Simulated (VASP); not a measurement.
A run of VASP 6.6.1 is set up as follows.

POSCAR

```
LiIn
1.0
    0.0000000000      3.4115450000      3.4115450000
    3.4115450000      0.0000000000      3.4115450000
    3.4115450000      3.4115450000      0.0000000000
In Li
2 2
Direct
    0.0000000000      0.0000000000      0.0000000000
    0.2500000000      0.2500000000      0.2500000000
    0.5000000000      0.5000000000      0.5000000000
    0.7500000000      0.7500000000      0.7500000000
```

Contents of INCAR.step1:

```
SYSTEM = LiIn
PREC     = Accurate       ! precision mode
ENCUT    = 520            ! plane-wave cutoff, eV
ISMEAR   = -1             ! smearing method
SIGMA    = 0.111          ! smearing width, eV
LREAL    = .FALSE.        ! projectors in reciprocal space
LASPH    = .TRUE.         ! aspherical terms in the spheres
NELM     = 100            ! most SCF steps
NBANDS   = 24             ! bands
GGA      = PE             ! functional
ALGO     = Normal         ! electronic algorithm
EDIFF    = 1E-4           ! SCF threshold, eV
LWAVE    = .TRUE.         ! write WAVECAR
LCHARG   = .FALSE.        ! write CHGCAR
```

INCAR.step2

```
SYSTEM = LiIn
PREC     = Accurate       ! precision mode
ENCUT    = 520            ! plane-wave cutoff, eV
EDIFF    = 1E-6           ! SCF threshold, eV
ISMEAR   = -1             ! smearing method
SIGMA    = 0.111          ! smearing width, eV
LREAL    = .FALSE.        ! projectors in reciprocal space
LASPH    = .TRUE.         ! aspherical terms in the spheres
NELM     = 100            ! most SCF steps
ALGO     = Normal         ! electronic algorithm
ISIF     = 2              ! what is computed and relaxed
LWAVE    = .FALSE.        ! write WAVECAR
LCHARG   = .TRUE.         ! write CHGCAR
METAGGA  = R2SCAN         ! meta-GGA
LMIXTAU  = .TRUE.       
LELF     = .TRUE.         ! ELF
LVHAR    = .TRUE.       
NBANDS   = 24             ! bands
ISTART   = 1
```

KPOINTS

```
regular mesh
0
G
  5 5 5
  0 0 0
```

Potentials or basis: VASP PAW PBE potentials, release 64 (In_d, Li_sv).

Command:

```sh
$ cat potpaw_PBE.64/In_d/POTCAR potpaw_PBE.64/Li_sv/POTCAR > POTCAR
$ cp INCAR.step1 INCAR
$ mpirun -np 1 vasp_std > vasp.out
$ cp INCAR.step2 INCAR
$ mpirun -np 1 vasp_std > vasp.out
```

(1) What does it give for the band gap on the k mesh?

Results:

(1) zero (bands 16 and 17 overlap by 0.52 eV).

Caveat: spin-orbit coupling is left out, which moves the levels of the heavy elements.

Cost: the r2SCAN single point behind this (4 atoms in its input) needed 4 min (wall time) on one MPI rank of AMD EPYC 7R43 (Zen 3). The host was shared with other jobs, which can slow a run.
